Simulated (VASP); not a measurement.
## ScPd: electric field gradients with PBEsol

Crystal: ScPd.

```
CELL_PARAMETERS angstrom
3.28300 0.00000 0.00000
0.00000 3.28300 0.00000
0.00000 0.00000 3.21734
ATOMIC_POSITIONS crystal
Sc 0.50000 0.50000 0.50000
Pd 0.00000 0.00000 0.00000
```

This cell differs from its parent crystal: zz strain of -2 %.

| Quantity | Value |
| --- | --- |
| Program | VASP 6.6.1 |
| Task | electric field gradients |
| Functional | PBEsol |
| Potentials or basis | VASP PAW PBE potentials, release 64 (Sc_sv, Pd) |
| Cutoff | 520 eV |
| k mesh | 12 × 12 × 12 |
| Occupations | fermi-dirac, width 0.05 eV |
| Spin | no spin polarisation |
| Dipole correction | no |
| Further INCAR settings | ALGO = Normal; EDIFF = 1e-08; NBANDS = 18 |

- Pressure: 0.9 GPa
- Band gap on the k mesh: zero (an odd number of electrons rules out a gap without spin polarisation)
- Largest electric field gradient by atom: Sc +2.0; Pd -0.2 V/Å²

Stress tensor (GPa, compression positive):
```
0.58 0.00 0.00
0.00 0.58 0.00
0.00 0.00 1.62
```

Levels at points of the mesh, in eV from the Fermi level:
```
           k point  band 8  band 9  band 10  band 11  band 12  band 13
(0.00, 0.00, 0.00)   -2.98   -2.89    -2.89     1.11     1.25     3.34
(0.50, 0.00, 0.00)   -3.15   -3.13    -2.61    -0.79    -0.04     1.30
(0.50, 0.50, 0.00)   -3.65   -2.05    -0.67     0.54     0.54     1.55
(0.00, 0.00, 0.50)   -3.25   -3.02    -2.66    -0.55     0.03     1.26
(0.50, 0.00, 0.50)   -3.76   -1.99    -0.51     0.66     0.69     1.74
(0.50, 0.50, 0.50)   -2.00   -1.94    -1.22    -1.22    -1.13     3.71
```

Electric field gradients, principal values (V/Å²):
```tsv
atom	least	middle	greatest (by size)
1 Sc	-0.977	-0.977	1.953
2 Pd	0.101	0.101	-0.202
```

Run time: 31 s on 1 thread of Intel(R) Xeon(R) 6975P-C (Granite Rapids), on a shared host, peak memory 0.24 GiB.

Caveat: the cell differs from its parent crystal (zz strain of -2 %); without QUAD_EFG the Cq values of the log hold for a quadrupole moment of 1 mb, not for the nuclei; the PAW data sets were made with another functional, which shifts forces and pressure a little.
